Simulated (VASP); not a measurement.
Write the native input for VASP 6.6.1 that does the following.

- Task: work function
- Functional: PBE
- Potentials or basis: VASP PAW PBE potentials, release 64 (Zn, Sb, Ca_sv)
- Cutoff: 520 eV
- k mesh: 7 × 7 × 1
- Occupations: gaussian, width 0.05 eV
- Spin: no spin polarisation
- Dipole correction: yes
- Further INCAR settings: ALGO = Normal; EDIFF = 1e-06

The structure of CaZn2Sb2 lies in POSCAR:

```
CaZn2Sb2
1.0
    4.4410005117      0.0000000000      0.0000000000
   -2.2205002558      3.8460192614      0.0000000000
    0.0000000000      0.0000000000     27.9769104000
Zn Sb Ca
4 4 2
Direct
    0.3333333333      0.6666666666      0.2680782078
    0.6666666667      0.3333333334      0.4651303598
    0.3333333333      0.6666666666      0.5348696402
    0.6666666667      0.3333333334      0.7319217922
    0.6666666667      0.3333333334      0.2980122065
    0.3333333333      0.6666666666      0.4351963611
    0.6666666667      0.3333333334      0.5648036389
    0.3333333333      0.6666666666      0.7019877935
    0.0000000000      0.0000000000      0.3666042838
    0.0000000000      0.0000000000      0.6333957162
```

The cell isn't the ideal one: the (0 0 1) slab of CaZn2Sb2, cut from the database cell, not relaxed.

One way to write it, as run:

INCAR

```
SYSTEM = CaZn2Sb2
  PREC = Accurate
  ENCUT = 520
  EDIFF = 1E-6
  ISMEAR = 0
  SIGMA = 0.05
  LREAL = .FALSE.
  LASPH = .TRUE.
  NELM = 60
  ALGO = Normal
  ISIF = 2
  LWAVE = .FALSE.
  LCHARG = .TRUE.
  LDIPOL = .TRUE.
  IDIPOL = 3
  DIPOL = 0.5 0.5 0.500
  GGA = PE
  LELF = .TRUE.
  LVHAR = .TRUE.
  LVACPOTAV = .TRUE.
```

KPOINTS

```
regular mesh
0
G
  7 7 1
  0 0 0
```

Potentials or basis: VASP PAW PBE potentials, release 64 (Zn, Sb, Ca_sv).

Command:

```console
$ cat potpaw_PBE.64/Zn/POTCAR potpaw_PBE.64/Sb/POTCAR potpaw_PBE.64/Ca_sv/POTCAR > POTCAR
$ mpirun -np 1 vasp_std > vasp.out
```

Results of the run:

The largest force is 0.951 eV/Å and the band gap on the k mesh is none (metal or under the smearing width). The work function of the upper face is 3.57 eV. The work function of the lower face is 3.57 eV.

Wall time 4.4 min on 1 thread of Intel(R) Xeon(R) 6975P-C (Granite Rapids), with other jobs on the host, peak memory 0.68 GiB.
